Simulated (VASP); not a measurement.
# Bi2Te3 (Tellurobismuthite): gap against volume and shear, part 2 of 4

Aim: follow the gap and pressure of Bi2Te3 (Tellurobismuthite) through compression, expansion and shear. All runs use PBEsol. Left out of this account: 1 further run (self-consistent run: a reference on another mesh). The start is a cell from a database of measured crystal structures.

VASP 6.6.1; PBEsol; plane waves and PAW (Bi_d, Te).

Still holding for the runs below: Spin-orbit coupling is off here; with elements this heavy it splits and shifts levels by tenths of an eV or more.

So far, least gap on mesh and path (eV): step 2 (bands, cell as listed) 0.225.

**3. Bands, volume times 1.04**

The cell is expanded evenly, with fractional positions held.

Contents of INCAR:

```
SYSTEM = Bi2Te3
PREC = Accurate
ENCUT = 400
EDIFF = 1E-06
NELM = 100
ISMEAR = -1
SIGMA = 0.05
LREAL = .FALSE.
ALGO = Normal
GGA = PS
NBANDS = 39
LORBIT = 11
LWAVE = .FALSE.
LCHARG = .FALSE.
KPAR = 4
```

Contents of POSCAR:

```
Bi2Te3
1.0
   -4.4437171452      0.0000000000      0.0000000000
    2.2218585726     -3.8483719349      0.0000000000
    2.2218585726      1.2827906449     10.2994407795
Bi Te
2 3
Direct
    0.8000000000      0.4000000000      0.2000000000
    0.2000000000      0.6000000000      0.8000000000
    0.0000000000      0.0000000000      0.0000000000
    0.4190000000      0.2095000000      0.6285000000
    0.5810000000      0.7905000000      0.3715000000
```

Contents of KPOINTS:

```
Automatic mesh
0
Gamma
8 8 8
0 0 0
```

Contents of KPOINTS_OPT:

```
Line mode
16
Line-mode
Reciprocal
  0.00000000   0.00000000   0.00000000 GAMMA
  0.00000000  -0.50000000   0.00000000 L

  0.00000000  -0.50000000   0.00000000 L
 -0.35401678  -0.32299161   0.17700839 B1

 -0.32299161  -0.32299161  -0.17700839 B
  0.00000000   0.00000000  -0.50000000 Z

  0.00000000   0.00000000  -0.50000000 Z
  0.00000000   0.00000000   0.00000000 GAMMA

  0.00000000   0.00000000   0.00000000 GAMMA
 -0.33850420  -0.33850420   0.33850420 X

 -0.33850420  -0.32299161   0.00000000 Q
 -0.50000000   0.00000000   0.00000000 F

 -0.50000000   0.00000000   0.00000000 F
 -0.48448741   0.00000000  -0.17700839 P1

 -0.48448741   0.00000000  -0.17700839 P1
  0.00000000   0.00000000  -0.50000000 Z

  0.00000000  -0.50000000   0.00000000 L
  0.00000000  -0.48448741  -0.33850420 P
```

The projector-augmented-wave data sets are Bi_d and Te (PBE family, release 64).

On the command line:

```
> mpirun -np 4 vasp_std
```

Output:

```text
[banner, memory and clock lines left out]
running    4 mpi-ranks, on    1 nodes
 distrk:  each k-point on    1 cores,    4 groups
 distr:  one band on    1 cores,    1 groups

 POSCAR found type information on POSCAR BiTe
 POSCAR found :  2 types and       5 ions
 [... a notice as in an earlier step ...]

 LDA part: xc-table for (Slater+PW92), standard interpolation
 POSCAR, INCAR and KPOINTS ok, starting setup
 FFT: planning ... GRIDC
 FFT: planning ... GRID_SOFT
 FFT: planning ... GRID
 WAVECAR not read
 entering main loop
       N       E                     dE             d eps       ncg     rms          rms(c)
DAV:   1     0.389713722330E+03    0.38971E+03   -0.18246E+04  5078   0.974E+02
DAV:   2     0.206820243055E+02   -0.36903E+03   -0.35031E+03  5346   0.285E+02
DAV:   3    -0.188883729564E+02   -0.39570E+02   -0.38532E+02  6268   0.109E+02
DAV:   4    -0.204523693625E+02   -0.15640E+01   -0.15577E+01  6002   0.243E+01
DAV:   5    -0.205314860441E+02   -0.79117E-01   -0.79111E-01  7255   0.506E+00    0.720E+00
DAV:   6    -0.202293969361E+02    0.30209E+00   -0.27942E-01  7026   0.397E+00    0.506E+00
DAV:   7    -0.202287417770E+02    0.65516E-03   -0.16428E-01  6342   0.156E+00    0.129E+00
DAV:   8    -0.202284251884E+02    0.31659E-03   -0.24305E-02  5848   0.726E-01    0.492E-01
DAV:   9    -0.202281414074E+02    0.28378E-03   -0.20618E-03  6608   0.275E-01    0.280E-01
DAV:  10    -0.202282578022E+02   -0.11639E-03   -0.65717E-04  5814   0.115E-01    0.451E-02
DAV:  11    -0.202282610998E+02   -0.32977E-05   -0.28536E-05  6051   0.312E-02    0.230E-02
DAV:  12    -0.202282630627E+02   -0.19629E-05   -0.11207E-05  5729   0.143E-02    0.119E-02
DAV:  13    -0.202282631883E+02   -0.12552E-06   -0.10599E-06  4325   0.670E-03
   1 F= -.20228263E+02 E0= -.20228171E+02  d E =-.183401E-03
 Start KPOINTS_OPT (optional k-point list driver)
k-point batch [1-65\144]
       N       E                     dE             ncg
DAV:   1     0.474854688281E+04   -0.36229E+05     5086
DAV:   2    -0.192741713005E+05   -0.24023E+05     5400
DAV:   3    -0.219401002822E+05   -0.26659E+04     6187
DAV:   4    -0.220463985736E+05   -0.10630E+03     5957
DAV:   5    -0.220518135061E+05   -0.54149E+01     7446
DAV:   6    -0.220518862409E+05   -0.72735E-01     6584
DAV:   7    -0.220518880410E+05   -0.18001E-02     7510
DAV:   8    -0.220518880676E+05   -0.26538E-04     5911
DAV:   9    -0.220518880685E+05   -0.89275E-06     3760
[...]
k-point batch [131-144\144]
       N       E                     dE             ncg
DAV:   1     0.523062741711E+05   -0.15543E+05     1092
DAV:   2     0.471432530423E+05   -0.51630E+04     1163
DAV:   3     0.466092298896E+05   -0.53402E+03     1388
DAV:   4     0.465892220291E+05   -0.20008E+02     1320
DAV:   5     0.465882572545E+05   -0.96477E+00     1652
DAV:   6     0.465882444271E+05   -0.12827E-01     1426
DAV:   7     0.465882440757E+05   -0.35147E-03     1653
DAV:   8     0.465882440706E+05   -0.50973E-05     1195
DAV:   9     0.465882440703E+05   -0.24488E-06      812
```

Elapsed: 92 s, on 4 MPI ranks of Intel Xeon 6975P-C (Granite Rapids), shared host; peak memory 2.1 GiB; 4.9 min of CPU time.

OUTCAR, selected parts (step 3):

```text
  LATTYP: Found a trigonal (rhomboedric) cell.
 ALAT       =    10.6141739069
 COS(alpha) =     0.9123624111

The static configuration has the point symmetry D_3d.

 Found     65 irreducible k-points:

   ENCUT  =  400.0 eV  29.40 Ry    5.42 a.u.   7.25  7.25 17.31*2*pi/ulx,y,z

   NELECT =      48.0000    total number of electrons

 E-fermi :   5.6784

 k-point     1 :       0.0000    0.0000    0.0000
  band No.  band energies     occupation
    ...
     20       3.9770      2.00000
     21       3.9770      2.00000
     22       4.7914      2.00000
     23       4.7914      2.00000
     24       5.5488      1.86053
     25       5.7961      0.17356
     26       6.2481      0.00002
     27       6.2481      0.00002
     28       7.5011      0.00000
     29       7.6326      0.00000
    ...

 k-point     2 :       0.1250   -0.0000    0.0000
  band No.  band energies     occupation
    ...
     20       4.0773      2.00000
     21       4.1090      2.00000
     22       4.5794      2.00000
     23       4.8467      2.00000
     24       5.0535      1.99999
     25       6.5123      0.00000
     26       6.6673      0.00000
     27       6.6981      0.00000
     28       7.5427      0.00000
     29       7.7123      0.00000
    ...

  Total       -2.5124521     -2.5124521     -2.9669928      0.0000000      0.0000000      0.0000000
  in kB      -22.8544767    -22.8544767    -26.9891982      0.0000000      0.0000000      0.0000000
  external PRESSURE =     -24.2327172 kB  Pullay stress =       0.0000000 kB

  energy-cutoff  :      400.00
  volume of cell :      176.13
      direct lattice vectors                 reciprocal lattice vectors
    -4.443717145  0.000000000  0.000000000    -0.225036826 -0.129925072  0.064728433
     2.221858573 -3.848371935  0.000000000     0.000000000 -0.259850144  0.032364217
     2.221858573  1.282790645 10.299440779     0.000000000  0.000000000  0.097092650

 POSITION                                       TOTAL-FORCE (eV/Angst)
 -----------------------------------------------------------------------------------
     -2.22186     -1.28279      2.05989        -0.000000     -0.000000      0.131844
      2.22186     -1.28279      8.23955         0.000000      0.000000     -0.131844
      0.00000      0.00000      0.00000         0.000000      0.000000      0.000000
      0.00000     -0.00000      6.47320         0.000000     -0.000000      0.331168
     -0.00000     -2.56558      3.82624        -0.000000      0.000000     -0.331168
 -----------------------------------------------------------------------------------
    total drift:                               -0.000000     -0.000000     -0.000000

  FREE ENERGIE OF THE ION-ELECTRON SYSTEM (eV)
  ---------------------------------------------------
  free  energy   TOTEN  =       -20.2282631883 eV

  energy  without entropy=      -20.2280797872  energy(sigma->0) =      -20.22817149

 total charge
# of ion       s       p       d       tot
------------------------------------------
    1        1.590   1.114   9.939  12.643
    2        1.590   1.114   9.939  12.643
    3        1.387   1.947   0.020   3.354
    4        1.407   1.885   0.022   3.314
    5        1.407   1.885   0.022   3.314
--------------------------------------------------
tot          7.382   7.944  19.943  35.269

[... 3 parts as in an earlier step ...]

[... 7 further parts left out ...]
```

Numbers from this step:

```yaml
free_energy_toten: -20.23 eV
energy_at_zero_smearing: -20.23 eV
fermi_energy: 5.678 eV
pressure: -2.423 GPa
least_gap_on_mesh_and_path: 0.2471 eV
least_direct_gap_on_mesh_and_path: 0.2471 eV
```

Electronic bands along the path, in eV, zero at the valence-band top; v1 is the highest filled band, c1 the lowest empty one:

| point | v4 | v3 | v2 | v1 | c1 | c2 | c3 | c4 |
| --- | --- | --- | --- | --- | --- | --- | --- | --- |
| Γ | -1.57 | -0.76 | -0.76 | 0.00 | 0.25 | 0.70 | 0.70 | 1.95 |
| 0.47 of the way | -1.81 | -0.89 | -0.81 | -0.51 | 1.00 | 1.39 | 1.51 | 2.35 |
| L | -2.72 | -2.26 | -0.81 | -0.46 | 0.57 | 1.09 | 2.67 | 2.78 |
| 0.47 of the way | -2.23 | -2.01 | -1.73 | -1.45 | 2.03 | 2.10 | 2.65 | 2.77 |
| B1 | -2.41 | -1.81 | -0.88 | -0.71 | 1.18 | 1.45 | 2.45 | 3.14 |
| jump to B | -2.41 | -1.81 | -0.88 | -0.71 | 1.18 | 1.45 | 2.45 | 3.14 |
| 0.53 of the way | -1.60 | -1.40 | -1.12 | -1.11 | 1.49 | 2.00 | 2.08 | 2.12 |
| Z | -1.29 | -1.03 | -1.03 | -0.44 | 0.83 | 1.16 | 1.16 | 1.65 |
| 0.47 of the way | -1.42 | -0.89 | -0.89 | -0.30 | 0.60 | 0.91 | 0.91 | 1.81 |
| Γ | -1.57 | -0.76 | -0.76 | 0.00 | 0.25 | 0.70 | 0.70 | 1.95 |
| 0.47 of the way | -2.23 | -0.67 | -0.64 | -0.38 | 0.79 | 1.21 | 1.32 | 2.62 |
| X | -2.81 | -1.50 | -1.28 | -0.58 | 1.07 | 1.95 | 2.02 | 3.52 |
| jump to Q | -2.81 | -1.50 | -1.28 | -0.58 | 1.07 | 1.95 | 2.02 | 3.52 |
| 0.47 of the way | -2.98 | -0.84 | -0.55 | -0.50 | 0.88 | 0.92 | 1.26 | 3.34 |
| F | -1.89 | -1.73 | -1.41 | -0.87 | 0.88 | 1.52 | 2.03 | 2.57 |
| 0.47 of the way | -2.07 | -1.54 | -1.36 | -0.94 | 0.96 | 1.47 | 1.92 | 2.57 |
| P1 | -2.33 | -1.26 | -1.23 | -1.12 | 1.18 | 1.30 | 1.69 | 2.59 |
| 0.47 of the way | -2.09 | -1.26 | -0.82 | -0.53 | 0.93 | 1.21 | 1.93 | 2.64 |
| Z | -1.29 | -1.03 | -1.03 | -0.44 | 0.83 | 1.16 | 1.16 | 1.65 |
| jump to L | -2.72 | -2.26 | -0.81 | -0.46 | 0.57 | 1.09 | 2.67 | 2.78 |
| 0.47 of the way | -2.59 | -1.85 | -0.93 | -0.72 | 0.82 | 1.25 | 2.06 | 2.71 |
| P | -2.33 | -1.26 | -1.23 | -1.12 | 1.18 | 1.30 | 1.69 | 2.59 |

Of the projections kept (Bi, Te), the largest for each band there; the rest of the weight can lie on other orbitals:

| point | v4 | v3 | v2 | v1 | c1 | c2 | c3 | c4 |
| --- | --- | --- | --- | --- | --- | --- | --- | --- |
| Γ | Te 0.72 | Te 0.94 | Te 0.94 | Te 0.78 | Bi 0.68 | Bi 0.72 | Bi 0.72 | Te 0.53 |
| L | Te 0.66 | Te 0.86 | Te 0.94 | Te 0.82 | Bi 0.66 | Bi 0.65 | Te 0.60 | Te 0.64 |
| B1 | Te 0.53 | Te 0.87 | Te 0.88 | Te 0.80 | Bi 0.55 | Bi 0.61 | Te 0.57 | Bi 0.53 |
| B | Te 0.53 | Te 0.87 | Te 0.88 | Te 0.80 | Bi 0.55 | Bi 0.61 | Te 0.57 | Bi 0.53 |
| Z | Te 0.60 | Te 0.95 | Te 0.95 | Te 0.57 | Te 0.63 | Bi 0.58 | Bi 0.58 | Bi 0.64 |
| Γ | Te 0.72 | Te 0.94 | Te 0.94 | Te 0.78 | Bi 0.68 | Bi 0.72 | Bi 0.72 | Te 0.53 |

Force by atom:

| atom | x (eV/Å) | y (eV/Å) | z (eV/Å) | size |
| --- | --- | --- | --- | --- |
| Bi1 | 0.000 | 0.000 | 0.132 | 0.132 |
| Bi2 | 0.000 | 0.000 | -0.132 | 0.132 |
| Te3 | 0.000 | 0.000 | 0.000 | 0.000 |
| Te4 | 0.000 | 0.000 | 0.331 | 0.331 |
| Te5 | 0.000 | 0.000 | -0.331 | 0.331 |

The gap is 0.25 eV, direct at Γ. That is +0.02 eV from the cell as listed. The pressure is -2.42 GPa.

**4. Bands, volume times 1.08**

The cell is expanded evenly, with fractional positions held.

INCAR is that of step 3.

POSCAR, as its differences from that of step 3:

```diff
@@ -2,5 +2,5 @@
 1.0
-   -4.4437171452      0.0000000000      0.0000000000
-    2.2218585726     -3.8483719349      0.0000000000
-    2.2218585726      1.2827906449     10.2994407795
+   -4.4999727013      0.0000000000      0.0000000000
+    2.2499863506     -3.8970906756      0.0000000000
+    2.2499863506      1.2990302252     10.4298272892
 Bi Te
```

KPOINTS is that of step 3.

KPOINTS_OPT is that of step 3.

On the command line:

```
> mpirun -np 4 vasp_std
```

Output:

```text
[... set-up lines as in an earlier step ...]
 entering main loop
       N       E                     dE             d eps       ncg     rms          rms(c)
DAV:   1     0.384889794554E+03    0.38489E+03   -0.18213E+04  5094   0.962E+02
DAV:   2     0.197287381648E+02   -0.36516E+03   -0.34716E+03  5413   0.282E+02
DAV:   3    -0.188567624755E+02   -0.38586E+02   -0.37723E+02  6304   0.108E+02
DAV:   4    -0.203581192988E+02   -0.15014E+01   -0.14968E+01  6040   0.240E+01
DAV:   5    -0.204327081331E+02   -0.74589E-01   -0.74584E-01  7207   0.488E+00    0.669E+00
DAV:   6    -0.200962695272E+02    0.33644E+00   -0.30873E-01  7068   0.415E+00    0.474E+00
DAV:   7    -0.200957478160E+02    0.52171E-03   -0.16359E-01  6185   0.152E+00    0.148E+00
DAV:   8    -0.200961455666E+02   -0.39775E-03   -0.24466E-02  5882   0.688E-01    0.511E-01
DAV:   9    -0.200959982542E+02    0.14731E-03   -0.19372E-03  6462   0.265E-01    0.261E-01
DAV:  10    -0.200961219393E+02   -0.12369E-03   -0.58763E-04  5884   0.110E-01    0.420E-02
DAV:  11    -0.200961264849E+02   -0.45456E-05   -0.29824E-05  6311   0.320E-02    0.236E-02
DAV:  12    -0.200961290829E+02   -0.25981E-05   -0.11834E-05  5538   0.146E-02    0.100E-02
DAV:  13    -0.200961292610E+02   -0.17805E-06   -0.89653E-07  4075   0.668E-03
   1 F= -.20096129E+02 E0= -.20096041E+02  d E =-.177124E-03
 Start KPOINTS_OPT (optional k-point list driver)
k-point batch [1-65\144]
       N       E                     dE             ncg
DAV:   1     0.333703243359E+04   -0.37516E+05     5102
DAV:   2    -0.204696441660E+05   -0.23807E+05     5364
DAV:   3    -0.231011992163E+05   -0.26316E+04     6093
DAV:   4    -0.232059912178E+05   -0.10479E+03     5972
DAV:   5    -0.232113005658E+05   -0.53093E+01     7390
DAV:   6    -0.232113691456E+05   -0.68580E-01     6652
DAV:   7    -0.232113711289E+05   -0.19833E-02     7488
DAV:   8    -0.232113711548E+05   -0.25880E-04     5833
DAV:   9    -0.232113711557E+05   -0.94583E-06     3749
[...]
k-point batch [131-144\144]
       N       E                     dE             ncg
DAV:   1     0.503819325609E+05   -0.15752E+05     1108
DAV:   2     0.452736158590E+05   -0.51083E+04     1188
DAV:   3     0.447518825659E+05   -0.52173E+03     1323
DAV:   4     0.447325771353E+05   -0.19305E+02     1296
DAV:   5     0.447314887442E+05   -0.10884E+01     1628
DAV:   6     0.447314734094E+05   -0.15335E-01     1410
DAV:   7     0.447314730062E+05   -0.40315E-03     1653
DAV:   8     0.447314730006E+05   -0.55727E-05     1210
DAV:   9     0.447314730004E+05   -0.23987E-06      798
```

It took 94 s on 4 MPI ranks; peak memory 2.1 GiB; 5.1 min of CPU time.

OUTCAR, selected parts (step 4):

```text
  LATTYP: Found a trigonal (rhomboedric) cell.
 ALAT       =    10.7485448032
 COS(alpha) =     0.9123624111

The static configuration has the point symmetry D_3d.

 Found     65 irreducible k-points:

   ENCUT  =  400.0 eV  29.40 Ry    5.42 a.u.   7.34  7.34 17.53*2*pi/ulx,y,z

   NELECT =      48.0000    total number of electrons

 E-fermi :   5.2129

 k-point     1 :       0.0000    0.0000    0.0000
  band No.  band energies     occupation
    ...
     20       3.6163      2.00000
     21       3.6163      2.00000
     22       4.4033      2.00000
     23       4.4033      2.00000
     24       5.0706      1.89010
     25       5.3367      0.15516
     26       5.8259      0.00001
     27       5.8259      0.00001
     28       7.0338      0.00000
     29       7.1366      0.00000
    ...

 k-point     2 :       0.1250    0.0000   -0.0000
  band No.  band energies     occupation
    ...
     20       3.6891      2.00000
     21       3.7426      2.00000
     22       4.2059      2.00000
     23       4.4225      2.00000
     24       4.6211      1.99999
     25       6.0339      0.00000
     26       6.2156      0.00000
     27       6.2328      0.00000
     28       7.0606      0.00000
     29       7.2128      0.00000
    ...

  Total       -4.2321888     -4.2321888     -4.7958134     -0.0000000      0.0000000      0.0000000
  in kB      -37.0721782    -37.0721782    -42.0092909     -0.0000000      0.0000000      0.0000000
  external PRESSURE =     -38.7178825 kB  Pullay stress =       0.0000000 kB

  energy-cutoff  :      400.00
  volume of cell :      182.91
      direct lattice vectors                 reciprocal lattice vectors
    -4.499972701  0.000000000  0.000000000    -0.222223570 -0.128300838  0.063919243
     2.249986351 -3.897090676  0.000000000     0.000000000 -0.256601676  0.031959622
     2.249986351  1.299030225 10.429827289     0.000000000  0.000000000  0.095878865

 POSITION                                       TOTAL-FORCE (eV/Angst)
 -----------------------------------------------------------------------------------
     -2.24999     -1.29903      2.08597        -0.000000     -0.000000      0.213197
      2.24999     -1.29903      8.34386         0.000000     -0.000000     -0.213197
      0.00000      0.00000      0.00000        -0.000000      0.000000      0.000000
     -0.00000      0.00000      6.55515        -0.000000      0.000000      0.529445
     -0.00000     -2.59806      3.87468         0.000000     -0.000000     -0.529445
 -----------------------------------------------------------------------------------
    total drift:                               -0.000000     -0.000000     -0.000000

  FREE ENERGIE OF THE ION-ELECTRON SYSTEM (eV)
  ---------------------------------------------------
  free  energy   TOTEN  =       -20.0961292610 eV

  energy  without entropy=      -20.0959521370  energy(sigma->0) =      -20.09604070

 total charge
# of ion       s       p       d       tot
------------------------------------------
    1        1.589   1.095   9.934  12.618
    2        1.589   1.095   9.934  12.618
    3        1.387   1.934   0.018   3.339
    4        1.407   1.873   0.020   3.300
    5        1.407   1.873   0.020   3.300
--------------------------------------------------
tot          7.379   7.870  19.926  35.175

[... 3 parts as in an earlier step ...]

[... 7 further parts left out ...]
```

Numbers from this step:

```yaml
free_energy_toten: -20.10 eV
energy_at_zero_smearing: -20.10 eV
fermi_energy: 5.213 eV
pressure: -3.872 GPa
least_gap_on_mesh_and_path: 0.266 eV
least_direct_gap_on_mesh_and_path: 0.266 eV
```

The electronic bands at the labelled points (eV, zero at the valence-band top; v1 is the highest filled band, c1 the lowest empty one):

| point | v4 | v3 | v2 | v1 | c1 | c2 | c3 | c4 |
| --- | --- | --- | --- | --- | --- | --- | --- | --- |
| Γ | -1.45 | -0.67 | -0.67 | 0.00 | 0.27 | 0.76 | 0.76 | 1.96 |
| 0.53 of the way | -1.92 | -0.77 | -0.76 | -0.57 | 1.01 | 1.43 | 1.45 | 2.48 |
| L | -2.54 | -2.09 | -0.71 | -0.42 | 0.60 | 1.14 | 2.61 | 2.81 |
| 0.47 of the way | -2.08 | -1.87 | -1.60 | -1.34 | 1.99 | 2.08 | 2.58 | 2.71 |
| B1 | -2.26 | -1.68 | -0.80 | -0.65 | 1.18 | 1.46 | 2.38 | 3.07 |
| jump to B | -2.26 | -1.68 | -0.80 | -0.65 | 1.18 | 1.46 | 2.38 | 3.07 |
| 0.47 of the way | -1.33 | -1.32 | -1.08 | -1.06 | 1.59 | 1.89 | 1.95 | 2.19 |
| Z | -1.19 | -0.93 | -0.93 | -0.43 | 0.85 | 1.18 | 1.18 | 1.65 |
| 0.53 of the way | -1.32 | -0.77 | -0.77 | -0.25 | 0.57 | 0.91 | 0.91 | 1.84 |
| Γ | -1.45 | -0.67 | -0.67 | 0.00 | 0.27 | 0.76 | 0.76 | 1.96 |
| 0.53 of the way | -2.26 | -0.84 | -0.77 | -0.34 | 0.92 | 1.41 | 1.47 | 2.74 |
| X | -2.65 | -1.38 | -1.18 | -0.53 | 1.10 | 1.92 | 1.99 | 3.42 |
| jump to Q | -2.65 | -1.38 | -1.18 | -0.53 | 1.10 | 1.92 | 1.99 | 3.42 |
| 0.47 of the way | -2.79 | -0.75 | -0.51 | -0.44 | 0.92 | 0.95 | 1.28 | 3.33 |
| F | -1.77 | -1.63 | -1.28 | -0.79 | 0.94 | 1.55 | 2.00 | 2.53 |
| 0.47 of the way | -1.95 | -1.45 | -1.23 | -0.85 | 1.01 | 1.49 | 1.91 | 2.54 |
| P1 | -2.18 | -1.18 | -1.11 | -1.02 | 1.21 | 1.32 | 1.69 | 2.60 |
| 0.47 of the way | -1.95 | -1.16 | -0.72 | -0.48 | 0.92 | 1.23 | 1.92 | 2.62 |
| Z | -1.19 | -0.93 | -0.93 | -0.43 | 0.85 | 1.18 | 1.18 | 1.65 |
| jump to L | -2.54 | -2.09 | -0.71 | -0.42 | 0.60 | 1.14 | 2.61 | 2.81 |
| 0.47 of the way | -2.42 | -1.71 | -0.83 | -0.66 | 0.84 | 1.28 | 2.04 | 2.75 |
| P | -2.18 | -1.18 | -1.11 | -1.02 | 1.21 | 1.32 | 1.69 | 2.60 |

Of the projections kept (Bi, Te), the largest for each band there; the rest of the weight can lie on other orbitals:

| point | v4 | v3 | v2 | v1 | c1 | c2 | c3 | c4 |
| --- | --- | --- | --- | --- | --- | --- | --- | --- |
| Γ | Te 0.73 | Te 0.95 | Te 0.95 | Te 0.78 | Bi 0.69 | Bi 0.72 | Bi 0.72 | Te 0.52 |
| L | Te 0.66 | Te 0.87 | Te 0.94 | Te 0.83 | Bi 0.66 | Bi 0.65 | Te 0.60 | Te 0.63 |
| B1 | Te 0.53 | Te 0.88 | Te 0.88 | Te 0.81 | Bi 0.56 | Bi 0.61 | Te 0.56 | Bi 0.54 |
| B | Te 0.53 | Te 0.88 | Te 0.88 | Te 0.81 | Bi 0.56 | Bi 0.61 | Te 0.56 | Bi 0.54 |
| Z | Te 0.61 | Te 0.95 | Te 0.95 | Te 0.57 | Te 0.63 | Bi 0.59 | Bi 0.59 | Bi 0.60 |
| Γ | Te 0.73 | Te 0.95 | Te 0.95 | Te 0.78 | Bi 0.69 | Bi 0.72 | Bi 0.72 | Te 0.52 |

Force by atom:

| atom | x (eV/Å) | y (eV/Å) | z (eV/Å) | size |
| --- | --- | --- | --- | --- |
| Bi1 | 0.000 | 0.000 | 0.213 | 0.213 |
| Bi2 | 0.000 | 0.000 | -0.213 | 0.213 |
| Te3 | 0.000 | 0.000 | 0.000 | 0.000 |
| Te4 | 0.000 | 0.000 | 0.529 | 0.529 |
| Te5 | 0.000 | 0.000 | -0.529 | 0.529 |

The gap is 0.27 eV, direct at Γ. That is +0.04 eV from the cell as listed. The pressure is -3.87 GPa.

(Part 2 of 4 ends here.)

[Lines on the potential files, build, host, timing and source positions are cut from VASP's logs without a mark.]

[Logs are printed without paths, hosts, clocks, repeated set-up lines and the standing remarks that a program may print on its own settings, such as how far it seeks lower states.]

[Hosts, paths, dates, database ids (printed as entryN), source tags and the programs' standing remarks are cut or masked in the printed files.]

[A measured line is paired with the nearest computed mode of its activity, which favours agreement.]

[In band tables of VASP the shares of atoms and orbitals are scaled to a sum of 1 inside the atoms' spheres.]
